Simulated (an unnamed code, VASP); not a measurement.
# Cross-check of GaP between VASP and the unnamed code, part 2 of 2

Aim: how closely do two programs agree when they are given the same cell, functional and k mesh?

VASP 6.6.1 and the unnamed code.

So far: Set-up; VASP: zone-centre phonons, LDA; the unnamed code: zone-centre phonons, LDA; Side by side.

## 5. The unnamed code: relaxation of cell and atoms, r2SCAN with rVV10

Level of this step: the unnamed code beside VASP: Kohn-Sham DFT, plane waves, r2SCAN with rVV10 (unnamed code).

The relaxed volume is the usual yardstick between codes: its relative difference is about their pressure difference at one cell divided by the bulk modulus. The cell compared in this pair holds 40.48 Å³, against 39.20 Å³ for the pair before.

Input file input.yaml:

```yaml
crystal:
  lattice:
    - [0.0, 2.72525, 2.72525]
    - [2.72525, 0.0, 2.72525]
    - [2.72525, 2.72525, 0.0]
  atoms:
    - { symbol: Ga, position: [0.0, 0.0, 0.0] }
    - { symbol: P, position: [0.75, 0.75, 0.75] }
hamiltonian:
  xc: r2scan
  pseudopotentials: { kind: paw }
  dispersion: rvv10
kpoints:
  mp_grid: { grid: [10, 10, 10] }
scf:
  occupations: { method: gaussian, width: 0.03 }
relax:
  f_tol: 0.01
  max_steps: 60
  cell: { stress_tol: 0.05 }
output:
  forces: true
  stress: true
```

The run is started by

```sh
$ dft run input.yaml --threads 4 --pin off --max-ram 9216MiB --backend cpu --events-out ev --progress --plain --runs-dir out
```

Numbers of over 12 decimals in the logs are rounded to 6 here.

What it wrote:

```text
[...]
Crystal: 2 atoms, lattice volume = 40.481 Å³
Basis set: ecut = 500 eV, 965 PW (Γ), exchange–correlation on 128×128×128 points (64 copies of the dense FFT grid, shifted against one another)
Bands: 13, of which v1, the nominal top of the filled ones, is band 9 counted from 1 (8 counted from 0)
Symmetry: 24 space group operations
[...]
P = ⅓ Tr σ = 0.0009 GPa (0.009 kbar)
--- Relaxed structure (3 steps of the walk, 3 accepted, 1 SCFs on fresh bases) ---
  F+E_penalty+E_count = -4548.80139760 eV   max|allowed force component| = 4.742e-17 eV/Å   (the final SCF, on the basis selected at the relaxed cell)
  cell:  # Å, volume = 40.1598 Å³
    - [0, 2.718028, 2.718028]
    - [2.718028, 0, 2.718028]
    - [2.718028, 2.718028, 0]
  atoms:
    - { symbol: Ga, position: [0, 0, 0] }
    - { symbol: P, position: [0.750000, 0.750000, 0.750000] }
[key lines of the parts left out:]
SCF converged after 5 iterations
Free energy (F): -4548.801398 eV
Fermi energy:    7.892045 eV
```

Wall time 7.8 s (4 threads of Arm Neoverse V1, shared host); peak memory 0.51 GiB; 28 s of CPU time.

## 6. VASP: relaxation of cell and atoms, r2SCAN with rVV10

The same cell, functional, mesh and smearing now go to VASP, with its own data sets and cutoff.

Input file INCAR:

```
SYSTEM = GaP
PREC = Accurate
ENCUT = 450
EDIFF = 1E-07
NELM = 100
ISMEAR = 0
SIGMA = 0.03
LREAL = .FALSE.
ALGO = Normal
METAGGA = R2SCAN
LUSE_VDW = .TRUE.
IVDW_NL = 2
BPARAM = 11.95
CPARAM = 0.0093
LASPH = .TRUE.
NBANDS = 15
LORBIT = 11
LWAVE = .FALSE.
LCHARG = .FALSE.
KPAR = 4
IBRION = 2
NSW = 50
ISIF = 3
EDIFFG = -0.002
```

Input file POSCAR:

```
GaP
1.0
    0.0000000000      2.7252500000      2.7252500000
    2.7252500000      0.0000000000      2.7252500000
    2.7252500000      2.7252500000      0.0000000000
Ga P
1 1
Direct
    0.0000000000      0.0000000000      0.0000000000
    0.7500000000      0.7500000000      0.7500000000
```

Input file KPOINTS:

```
Automatic mesh
0
Gamma
10 10 10
0 0 0
```

Potentials, in the order of the species: Ga_d and P (PBE family, release 64).

The run is started by

```sh
$ mpirun -np 4 vasp_std
```

What it wrote:

```text
[banner, memory and clock lines left out]
running    4 mpi-ranks, on    1 nodes
[...]
|                                                                             |
|               ----> ADVICE to this user running VASP <----                  |
|                                                                             |
|     You have switched on vdW-DFT.                                           |
|     This routine was written and supplied by Jiri Klimes. We recommend      |
|     that you carefully read and cite the following publications:            |
|       J. Klimes, D.R. Bowler, A. Michelides                                 |
|          J. Phys.: Cond Matt. 22 022201 (2010)                              |
|       J. Klimes, D.R. Bowler, A. Michelides                                 |
|          Phys. Rev. B. 83, 195131 (2011)                                    |
|     and references therein.                                                 |
|                                                                             |

[...]
DAV:   5    -0.209503474432E+02   -0.23695E-06   -0.29622E-08   873   0.213E-03    0.672E-04
Total rVV10 correction in eV:      0.5119307    20.1367721
Total rVV10 correction in eV:      0.5119307    20.1367721
Total rVV10 correction in eV:      0.5119307    20.1367721
Total rVV10 correction in eV:      0.5119307    20.1367721
DAV:   6    -0.209503477634E+02   -0.32021E-06   -0.17116E-08   712   0.189E-03    0.228E-04
Total rVV10 correction in eV:      0.5119312    20.1367721
Total rVV10 correction in eV:      0.5119312    20.1367721
Total rVV10 correction in eV:      0.5119312    20.1367721
Total rVV10 correction in eV:      0.5119312    20.1367721
DAV:   7    -0.209503477422E+02    0.21252E-07   -0.29123E-09   705   0.554E-04
Total rVV10 correction in eV:      0.5119310    20.1367721
Total rVV10 correction in eV:      0.5119310    20.1367721
Total rVV10 correction in eV:      0.5119310    20.1367721
Total rVV10 correction in eV:      0.5119310    20.1367721
Total rVV10 correction in eV:      0.5119314    20.1367721
Total rVV10 correction in eV:      0.5119314    20.1367721
Total rVV10 correction in eV:      0.5119314    20.1367721
Total rVV10 correction in eV:      0.5119314    20.1367721
   4 F= -.20950348E+02 E0= -.20950348E+02  d E =-.107147E-02
[...]
reached required accuracy - stopping structural energy minimisation
```

Parts of OUTCAR (step 6):

```text
  Total       -0.0010787     -0.0010787     -0.0010787     -0.0000000      0.0000000     -0.0000000
  in kB       -0.0430979     -0.0430979     -0.0430979     -0.0000000      0.0000000     -0.0000000
  external PRESSURE =      -0.0430979 kB  Pullay stress =       0.0000000 kB

 POSITION                                       TOTAL-FORCE (eV/Angst)
 -----------------------------------------------------------------------------------
      0.00000      0.00000      0.00000         0.000000     -0.000000      0.000000
      4.07511      4.07511      4.07511        -0.000000      0.000000     -0.000000
 -----------------------------------------------------------------------------------
    total drift:                                0.000002      0.000002      0.000002

  FREE ENERGIE OF THE ION-ELECTRON SYSTEM (eV)
  ---------------------------------------------------
  free  energy   TOTEN  =       -20.9503477422 eV

  energy  without entropy=      -20.9503477422  energy(sigma->0) =      -20.95034774

 reached required accuracy - stopping structural energy minimisation

[... 1 part as in an earlier step ...]

[... 2 further parts left out ...]
[key lines of the parts left out:]
E-fermi :   4.7090
```

The run keeps the 24 symmetry operations of its start, so it cannot find a distortion of lower symmetry.

## 7. Side by side

What differs besides the data sets and the points named for the pairs above, as far as they apply: VASP keeps PBE cores, the unnamed code makes them for the functional; both relaxations stop at a tolerance, which leaves soft axes loose, and VASP keeps its plane-wave basis; the cutoff is 500 eV in the unnamed code and 450 eV in VASP; the unnamed code adds a Pulay correction to the stress that steers its cell, VASP none. Total energies have different zeros and are not compared.

Compared:

```
                                         quantity  unnamed  VASP  difference
                                      volume (Å³)   40.16  40.10     +0.14 %
edge a after relaxation, in the typed setting (Å)   3.844  3.842     +0.05 %
```

The walks stopped with 0.00 GPa left in the unnamed code and 0.00 GPa in VASP; each walk ends within a tolerance, so the volume difference is uncertain by about these residues over the bulk modulus, most in soft cells.

## 8. Results

```json
{"difference in mode 4 to 6 (zone-centre phonons, LDA)": "-0.016 %", "difference in volume (relaxation of cell and atoms, r2SCAN with rVV10)": "0.14 %"}
```

What this shows: The difference in volume is 0.14 % (relaxation of cell and atoms, r2SCAN with rVV10), within the 1.2 % picked in this series as the mark of a large difference, as far as the stopping tolerances let one tell. How closely two codes agree says nothing of how well the functional describes the real material.

[Lines on the potential files, build, host, timing and source positions are cut from VASP's logs without a mark.]

[Logs are printed without paths, hosts, clocks, repeated set-up lines and the standing remarks that a program may print on its own settings, such as how far it seeks lower states.]

[Hosts, paths, dates, database ids (printed as entryN), source tags and the programs' standing remarks are cut or masked in the printed files.]
